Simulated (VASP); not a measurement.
# TiAg2 (Immm) in VASP: notebook

The runs below take TiAg2 through single point, with PBE.

Program: VASP 6.6.1. These are calculated values, not measurements. Logs are shortened: lines on timing, memory, paths and dates and some standing lists are left out, and cuts for length are marked.

### 1 The cell of the first run

Symmetry: Immm, No. 71, orthorhombic system. The conventional cell has a = 3.104 Å, b = 3.428 Å, c = 8.683 Å, α = 90.00°, β = 90.00°, γ = 90.00°. Ti (site symmetry mmm) has 10 Ag at 2.69 to 2.97 Å as nearest neighbours. Ag (site symmetry mm2) has 5 Ti at 2.69 to 2.97 Å and 5 Ag at 2.74 to 2.81 Å as nearest neighbours.

The cell comes from a database or a generator and needn't be the stable form of this composition.

### 2 Single point, PBE (Pd replaced by Ag, lengths x 1.016, strained and moved within the space group)

INCAR

```
SYSTEM = TiAg2
ALGO = Normal
EDIFF = 1E-7
ENCUT = 520
GGA = PE
ISIF = 2
ISMEAR = 0
LASPH = .TRUE.
LCHARG = .FALSE.
LREAL = .FALSE.
LWAVE = .FALSE.
NBANDS = 24
NELM = 100
PREC = Accurate
SIGMA = 0.1
```

KPOINTS

```
k-points
0
G
  18 18 18
  0 0 0
```

POSCAR

```
TiAg2
1.0
   -1.5519406561      1.7137600609      4.3415317386
    1.5519406561     -1.7137600609      4.3415317386
    1.5519406561      1.7137600609     -4.3415317386
Ti Ag
1 2
Direct
    0.0000000000      0.0000000000      0.0000000000
    0.6576561300      0.6576561300      0.0000000000
    0.3423438700      0.3423438700      0.0000000000
```

Potentials or basis: VASP PAW PBE potentials, release 64 (Ti_sv, Ag).

Command:

```sh
> cat potpaw_PBE.64/Ti_sv/POTCAR potpaw_PBE.64/Ag/POTCAR > POTCAR
> mpirun -np 1 vasp_std > vasp.out
```

OUTCAR:

```text
SYSTEM = TiAg2
   EDIFF = 1E-7
   ENCUT = 520
   GGA = PE
   ISIF = 2
   ISMEAR = 0
   LASPH = .TRUE.
   LREAL = .FALSE.
   NELM = 100
   PREC = Accurate

 ion  position               nearest neighbor table
   1  0.000  0.000  0.000-   2 2.69   2 2.69   2 2.69   3 2.69   2 2.69   3 2.69   3 2.69   3 2.69
                             2 2.97   3 2.97
   2  0.658  0.658  0.000-   1 2.69   1 2.69   1 2.69   1 2.69   3 2.74   3 2.81   3 2.81   3 2.81
                             3 2.81   1 2.97
   3  0.342  0.342  0.000-   1 2.69   1 2.69   1 2.69   1 2.69   2 2.74   2 2.81   2 2.81   2 2.81
                             2 2.81   1 2.97

  LATTYP: Found a body centered orthorhombic cell.
 ALAT       =     3.1038813122
 B/A-ratio  =     1.1042690674
 C/A-ratio  =     2.7974856651

  Lattice vectors:

 A1 = (  -1.5519406561,   1.7137600609,   4.3415317386)
 A2 = (   1.5519406561,  -1.7137600609,   4.3415317386)
 A3 = (   1.5519406561,   1.7137600609,  -4.3415317386)

Analysis of symmetry for initial positions (statically):
=====================================================================
 Subroutine PRICEL returns:
 Original cell was already a primitive cell.

 Routine SETGRP: Setting up the symmetry group for a
 body centered orthorhombic supercell.

 Subroutine GETGRP returns: Found  8 space group operations
 (whereof  8 operations were pure point group operations)
 out of a pool of  8 trial point group operations.

The static configuration has the point symmetry D_2h.

Analysis of symmetry for dynamics (positions and initial velocities):
=====================================================================
 Subroutine PRICEL returns:
 Original cell was already a primitive cell.

 Routine SETGRP: Setting up the symmetry group for a
 body centered orthorhombic supercell.

 Subroutine GETGRP returns: Found  8 space group operations
 (whereof  8 operations were pure point group operations)
 out of a pool of  8 trial point group operations.

The dynamic configuration has the point symmetry D_2h.

 Subroutine INISYM returns: Found  8 space group operations
 (whereof  8 operations are pure point group operations),
 and found     1 'primitive' translations

----------------------------------------------------------------------------------------

                                     Primitive cell

  volume of cell :      46.1879

  direct lattice vectors                    reciprocal lattice vectors
    -1.551940656  1.713760061  4.341531739     0.000000000  0.291756128  0.115166727
     1.551940656 -1.713760061  4.341531739     0.322177268  0.000000000  0.115166727
     1.551940656  1.713760061 -4.341531739     0.322177268  0.291756128  0.000000000

  length of vectors
     4.918779440  4.918779440  4.918779440     0.313663854  0.342142612  0.434649088

  position of ions in fractional coordinates (direct lattice)
     0.000000000  0.000000000  0.000000000
     0.657656130  0.657656130  0.000000000
     0.342343870  0.342343870  0.000000000

  ion indices of the primitive-cell ions
   primitive index   ion index
                 1           1
                 2           2
                 3           3

----------------------------------------------------------------------------------------

 KPOINTS: k-points

Automatic generation of k-mesh.
 Grid dimensions read from file:
 generate k-points for:   18   18   18

 Generating k-lattice:

  Cartesian coordinates                     Fractional coordinates (reciprocal lattice)
     0.000000000  0.016208674  0.006398151     0.055555556 -0.000000000  0.000000000
     0.017898737  0.000000000  0.006398151    -0.000000000  0.055555556  0.000000000
     0.017898737  0.016208674  0.000000000    -0.000000000  0.000000000  0.055555556

  Length of vectors
     0.017425770  0.019007923  0.024147172

  Shift w.r.t. Gamma in fractional coordinates (k-lattice)
     0.000000000  0.000000000  0.000000000

 Subroutine IBZKPT returns following result:
 ===========================================

 Found    865 irreducible k-points:

 Following reciprocal coordinates:
            Coordinates               Weight
  0.000000  0.000000  0.000000      1.000000
  0.055556 -0.000000  0.000000      4.000000
  0.111111 -0.000000  0.000000      4.000000
  0.166667 -0.000000  0.000000      4.000000
  0.222222  0.000000  0.000000      4.000000
  0.277778  0.000000 -0.000000      4.000000
[... 16 lines left out ...]
 -0.333333  0.055556  0.000000      8.000000
 -0.277778  0.055556  0.000000      8.000000
 [... further k-points ...]
   k-points           NKPTS =    865   k-points in BZ     NKDIM =    865   number of bands    NBANDS=     24
   number of dos      NEDOS =    301   number of ions     NIONS =      3
   total plane-waves  NPLWV =  64000
   dimension x,y,z NGX =    40 NGY =   40 NGZ =   40
   dimension x,y,z NGXF=    80 NGYF=   80 NGZF=   80
   ions per type =               1   2
   NGX,Y,Z   is equivalent  to a cutoff of  13.52, 13.52, 13.52 a.u.
   NGXF,Y,Z  is equivalent  to a cutoff of  27.04, 27.04, 27.04 a.u.
 SYSTEM =  TiAg2
   PREC   = accura    normal or accurate (medium, high low for compatibility)
   ISTART =      0    job   : 0-new  1-cont  2-samecut
   ICHARG =      2    charge: 1-file 2-atom 10-const
   ISPIN  =      1    spin polarized calculation?
   LNONCOLLINEAR =      F non collinear calculations
   LSORBIT =      F    spin-orbit coupling
   LASPH  =      T    aspherical Exc in radial PAW
   ENCUT  =  520.0 eV  38.22 Ry    6.18 a.u.   9.15  9.15  9.15*2*pi/ulx,y,z
   NELM   =    100;   NELMIN=  2; NELMDL= -5     # of ELM steps
   EDIFF  = 0.1E-06   stopping-criterion for ELM
   LREAL  =      F    real-space projection
   EDIFFG = 0.1E-05   stopping-criterion for IOM
   NSW    =      0    number of steps for IOM
   IBRION =     -1    ionic relax: 0-MD 1-quasi-New 2-CG
   NFREE  =      0    steps in history (QN), initial steepest desc. (CG)
   ISIF   =      2    stress and relaxation
   ISYM   =      2    0-nonsym 1-usesym 2-fastsym
   POTIM  = 0.5000    time-step for ionic-motion
   TEBEG  =    0.0;   TEEND  =   0.0 temperature during run
   PSTRESS=    0.0 pullay stress
   NELECT =      34.0000    total number of electrons
   NUPDOWN=      -1.0000    fix difference up-down
   EMIN   =  10.00;   EMAX   =-10.00  energy-range for DOS
   EFERMI =   0.00;   METHOD = LEGACY
   ISMEAR =     0;   SIGMA  =   0.10  broadening in eV -4-tet -1-fermi 0-gaus
   EFERMI_NEDOS =   21; number of points for ismear=-14 and -15
   IALGO  =     38    algorithm
   IMIX   =      4    mixing-type and parameters
     AMIX     =   0.40;   BMIX     =  1.00
     AMIX_MAG =   1.60;   BMIX_MAG =  1.00
  volume/ion in A,a.u.               =      15.40       103.90
  Fermi-wavevector in a.u.,A,eV,Ry     =   1.478172  2.793341 29.728645  2.184994
  Thomas-Fermi vector in A             =   2.592486
   LORBIT       =      0    0 simple, 1 ext, 2 COOP (PROOUT), +10 PAW based schemes
   GGA     = PE    functional components
   LHFCALC =     F    Hartree Fock is set to
   AEXX    =    0.0000 exact exchange contribution
   IVDW    =     0    specifies the selected vdW correction
   LEPSILON=     F    determine dielectric tensor
   LRPA    =     F    only Hartree local field effects (RPA)
 non-spin polarized calculation
 Gauss-broadening in eV      SIGMA  =   0.10
  energy-cutoff  :      520.00
  volume of cell :       46.19
 maximum number of plane-waves:      1274
 NGX is ok and might be reduce to    40
   NGX = 19   NGY = 19   NGZ = 19

 number of electron      34.0000001 magnetization

 Free energy of the ion-electron system (eV)
  ---------------------------------------------------
  ext. energy  EPLUGINS =         0.00000000
  ---------------------------------------------------
  free energy    TOTEN  =       -12.74341529 eV

  energy without entropy =      -12.73127282  energy(sigma->0) =      -12.73734406

 E-fermi :  10.4043     XC(G=0): -12.6094

 val. band max:       10.4042621129   @ k =   0.3333  -0.2222   0.2222
 cond. band min:      10.4045427613   @ k =   0.2778  -0.2778   0.2778
 fundamental gap:      0.0002806484
 Fermi energy:        10.4043309386

 k-point     1 :       0.0000    0.0000    0.0000
  band No.  band energies     occupation
      1     -47.0490      2.00000
      2     -23.4294      2.00000
      3     -23.2831      2.00000
      4     -23.1148      2.00000
      5       1.9555      2.00000
      6       3.6828      2.00000
[... 16 lines left out ...]
     23      19.6437      0.00000
     24      19.8109      0.00000

 k-point     2 :       0.0556   -0.0000    0.0000
  band No.  band energies     occupation
      1     -47.0488      2.00000
      2     -23.4291      2.00000
      3     -23.2855      2.00000
      4     -23.1147      2.00000
      5       2.0095      2.00000
      6       3.6823      2.00000
[... 16 lines left out ...]
     23      18.8850      0.00000
     24      19.5695      0.00000

 k-point     3 :       0.1111   -0.0000    0.0000
  band No.  band energies     occupation
      1     -47.0483      2.00000
      2     -23.4284      2.00000
      3     -23.2923      2.00000
      4     -23.1143      2.00000
      5       2.1687      2.00000
      6       3.6777      2.00000
[... 16 lines left out ...]
     23      17.7074      0.00000
     24      18.9629      0.00000

 k-point     4 :       0.1667   -0.0000    0.0000
  band No.  band energies     occupation
      1     -47.0476      2.00000
      2     -23.4272      2.00000
      3     -23.3026      2.00000
      4     -23.1138      2.00000
      5       2.4232      2.00000
      6       3.6654      2.00000
[... 16 lines left out ...]
     23      16.7870      0.00000
     24      18.3112      0.00000

 k-point     5 :       0.2222    0.0000    0.0000
  band No.  band energies     occupation
      1     -47.0467      2.00000
      2     -23.4258      2.00000
      3     -23.3152      2.00000
      4     -23.1132      2.00000
      5       2.7512      2.00000
      6       3.6444      2.00000
[... 16 lines left out ...]
     23      16.8943      0.00000
     24      17.7694      0.00000

 k-point     6 :       0.2778    0.0000   -0.0000
  band No.  band energies     occupation
      1     -47.0457      2.00000
      2     -23.4243      2.00000
      3     -23.3286      2.00000
      4     -23.1125      2.00000
      5       3.1073      2.00000
      6       3.5946      2.00000
[... 16 lines left out ...]
     23      17.1810      0.00000
     24      17.7814      0.00000
[... 379 lines left out ...]
 k-point    21 :      -0.4444    0.0556    0.0000
  band No.  band energies     occupation
      1     -47.0430      2.00000
      2     -23.4205      2.00000
      3     -23.3573      2.00000
      4     -23.1169      2.00000
      5       3.3347      2.00000
      6       3.6618      2.00000
[... 16 lines left out ...]
     23      16.6351      0.00000
     24      20.1894      0.00000

 k-point    22 :      -0.3889    0.0556   -0.0000
  band No.  band energies     occupation
      1     -47.0435      2.00000
      2     -23.4212      2.00000
      3     -23.3507      2.00000
      4     -23.1173      2.00000
      5       3.4191      2.00000
      6       3.6006      2.00000
[... 16 lines left out ...]
     23      16.6740      0.00000
     24      19.2236      0.00000

 k-point    23 :      -0.3333    0.0556    0.0000
  band No.  band energies     occupation
      1     -47.0442      2.00000
      2     -23.4223      2.00000
      3     -23.3406      2.00000
      4     -23.1178      2.00000
      5       3.4129      2.00000
      6       3.5497      2.00000
[... 16 lines left out ...]
     23      16.7924      0.00000
     24      18.2812      0.00000

 k-point    24 :      -0.2778    0.0556    0.0000
  band No.  band energies     occupation
      1     -47.0451      2.00000
      2     -23.4236      2.00000
      3     -23.3280      2.00000
      4     -23.1185      2.00000
      5       3.1066      2.00000
      6       3.6527      2.00000
[... 16 lines left out ...]
     23      16.9651      0.00000
     24      17.5008      0.00000

 [... further k-points ...]
[... 5 lines left out ...]
  --------------------------------------------------------------------------------------
  -------------------------------------------------------------------------------------
  Total        4.9805046      5.9251594      4.6251353     -0.0000000      0.0000000      0.0000000
  in kB      172.7650268    205.5334536    160.4378833     -0.0000000      0.0000000      0.0000000
  external PRESSURE =     179.5787879 kB  Pullay stress =       0.0000000 kB

 VOLUME and BASIS-vectors are now :
 -----------------------------------------------------------------------------
  energy-cutoff  :      520.00
  volume of cell :       46.19
      direct lattice vectors                 reciprocal lattice vectors
    -1.551940656  1.713760061  4.341531739     0.000000000  0.291756128  0.115166727
     1.551940656 -1.713760061  4.341531739     0.322177268  0.000000000  0.115166727
     1.551940656  1.713760061 -4.341531739     0.322177268  0.291756128  0.000000000

 POSITION                                       TOTAL-FORCE (eV/Angst)
 -----------------------------------------------------------------------------------
      0.00000      0.00000      0.00000        -0.000000      0.000000      0.000000
      0.00000      0.00000      5.71047        -0.000000      0.000000      1.213071
      0.00000      0.00000      2.97259         0.000000     -0.000000     -1.213071
 -----------------------------------------------------------------------------------
    total drift:                               -0.000000     -0.000000      0.000000

  FREE ENERGIE OF THE ION-ELECTRON SYSTEM (eV)
  ---------------------------------------------------
  free  energy   TOTEN  =       -12.7434152945 eV

  energy  without entropy=      -12.7312728182  energy(sigma->0) =      -12.73734406
```

Run time: 13 min. Hardware: 1 thread of Intel Xeon 6975P-C (Granite Rapids), shared host; peak memory 0.97 GiB.

Results:

* Free energy: -12.7434 eV
* Pressure: 18.0 GPa
* Largest force: 1.213 eV/Å
* Band gap on the k mesh: none (metal or under the smearing width)

Forces in eV/Å, atoms in the order of the input:
```
Ti   0.000  0.000  0.000
Ag   0.000  0.000  1.213
Ag   0.000  0.000 -1.213
```

Caveat: so large a pressure means that the cell lies far from this level's equilibrium, or that cutoff or potentials fall short; forces of over 1 eV/Å show positions far from the minimum, so gaps and moduli don't describe the material at rest.

### 3 Single point, PBE (Pd replaced by Ag, lengths x 1.016, strained and moved within the space group)

INCAR

```
PREC = Accurate ; ENCUT = 520
EDIFF = 1E-6 ; ISMEAR = 0
SIGMA = 0.1 ; LREAL = False
LASPH = True ; NELM = 100
ALGO = Normal ; ISIF = 2
LWAVE = False ; LCHARG = True
GGA = PE ; LELF = True
LVHAR = True ; NBANDS = 24
```

KPOINTS

```
Automatic mesh
0
Gamma
  8 8 8
```

POSCAR is that of step 2.

Potentials or basis: VASP PAW PBE potentials, release 64 (Ti_sv, Ag).

Command:

```sh
> cat potpaw_PBE.64/Ti_sv/POTCAR potpaw_PBE.64/Ag/POTCAR > POTCAR
> mpirun -np 1 vasp_std > vasp.out
```

OUTCAR:

```text
PREC = Accurate
   ENCUT = 520
   EDIFF = 1E-6
   ISMEAR = 0
   LREAL = False
   LASPH = True
   NELM = 100
   ISIF = 2
   GGA = PE

 ion  position               nearest neighbor table
   1  0.000  0.000  0.000-   2 2.69   2 2.69   2 2.69   3 2.69   2 2.69   3 2.69   3 2.69   3 2.69
                             2 2.97   3 2.97
   2  0.658  0.658  0.000-   1 2.69   1 2.69   1 2.69   1 2.69   3 2.74   3 2.81   3 2.81   3 2.81
                             3 2.81   1 2.97
   3  0.342  0.342  0.000-   1 2.69   1 2.69   1 2.69   1 2.69   2 2.74   2 2.81   2 2.81   2 2.81
                             2 2.81   1 2.97

[... 843 lines left out ...]

 [... further k-points ...]
[... 5 lines left out ...]
  --------------------------------------------------------------------------------------
  -------------------------------------------------------------------------------------
  Total        5.0073258      5.9079882      4.6107846      0.0000000      0.0000000      0.0000000
  in kB      173.6954056    204.9378155    159.9400835      0.0000000      0.0000000      0.0000000
  external PRESSURE =     179.5244349 kB  Pullay stress =       0.0000000 kB

 VOLUME and BASIS-vectors are now :
 -----------------------------------------------------------------------------
  energy-cutoff  :      520.00
  volume of cell :       46.19
      direct lattice vectors                 reciprocal lattice vectors
    -1.551940656  1.713760061  4.341531739     0.000000000  0.291756128  0.115166727
     1.551940656 -1.713760061  4.341531739     0.322177268  0.000000000  0.115166727
     1.551940656  1.713760061 -4.341531739     0.322177268  0.291756128  0.000000000

 POSITION                                       TOTAL-FORCE (eV/Angst)
 -----------------------------------------------------------------------------------
      0.00000      0.00000      0.00000        -0.000000      0.000000      0.000000
      0.00000      0.00000      5.71047         0.000000      0.000000      1.212992
      0.00000      0.00000      2.97259        -0.000000     -0.000000     -1.212992
 -----------------------------------------------------------------------------------
    total drift:                               -0.000000     -0.000000      0.000000

  FREE ENERGIE OF THE ION-ELECTRON SYSTEM (eV)
  ---------------------------------------------------
  free  energy   TOTEN  =       -12.7451654172 eV

  energy  without entropy=      -12.7327397168  energy(sigma->0) =      -12.73895257
```

OSZICAR:

```text
N       E                     dE             d eps       ncg     rms          rms(c)
DAV:   1     0.297898367653E+03    0.29790E+03   -0.17301E+04  4560   0.159E+03
DAV:   2    -0.894658550782E+00   -0.29879E+03   -0.28639E+03  4808   0.410E+02
DAV:   3    -0.145502407371E+02   -0.13656E+02   -0.13511E+02  6152   0.900E+01
DAV:   4    -0.148832684890E+02   -0.33303E+00   -0.33270E+00  5248   0.125E+01
DAV:   5    -0.148941489753E+02   -0.10880E-01   -0.10880E-01  5856   0.209E+00    0.131E+01
DAV:   6    -0.128563823601E+02    0.20378E+01   -0.66009E+00  4688   0.237E+01    0.521E+00
DAV:   7    -0.127729470969E+02    0.83435E-01   -0.40172E-01  5128   0.546E+00    0.353E+00
DAV:   8    -0.127540789338E+02    0.18868E-01   -0.14329E-01  5608   0.336E+00    0.160E+00
DAV:   9    -0.127451532284E+02    0.89257E-02   -0.42435E-02  5328   0.206E+00    0.118E-01
DAV:  10    -0.127451223076E+02    0.30921E-04   -0.22182E-03  5752   0.397E-01    0.805E-02
DAV:  11    -0.127451606312E+02   -0.38324E-04   -0.35758E-04  5584   0.155E-01    0.253E-02
DAV:  12    -0.127451671282E+02   -0.64970E-05   -0.25264E-05  5832   0.407E-02    0.125E-02
DAV:  13    -0.127451649688E+02    0.21594E-05   -0.48684E-06  5224   0.191E-02    0.331E-03
DAV:  14    -0.127451654172E+02   -0.44837E-06   -0.39799E-07  2648   0.590E-03
   1 F= -.12745165E+02 E0= -.12738953E+02  d E =-.124257E-01
```

Wall time 79 s (1 thread of Intel Xeon 6975P-C (Granite Rapids), shared host); peak memory 0.3 GiB.

What came out:

- Free energy: -12.7452 eV
- Pressure: 18.0 GPa
- Largest force: 1.213 eV/Å
- Band gap on the k mesh: none (metal or under the smearing width)

Forces in eV/Å, atoms in the order of the input:
```
Ti   0.000  0.000  0.000
Ag   0.000  0.000  1.213
Ag   0.000  0.000 -1.213
```

Caveat: so large a pressure means that the cell lies far from this level's equilibrium, or that cutoff or potentials fall short; forces of over 1 eV/Å show positions far from the minimum, so gaps and moduli don't describe the material at rest.
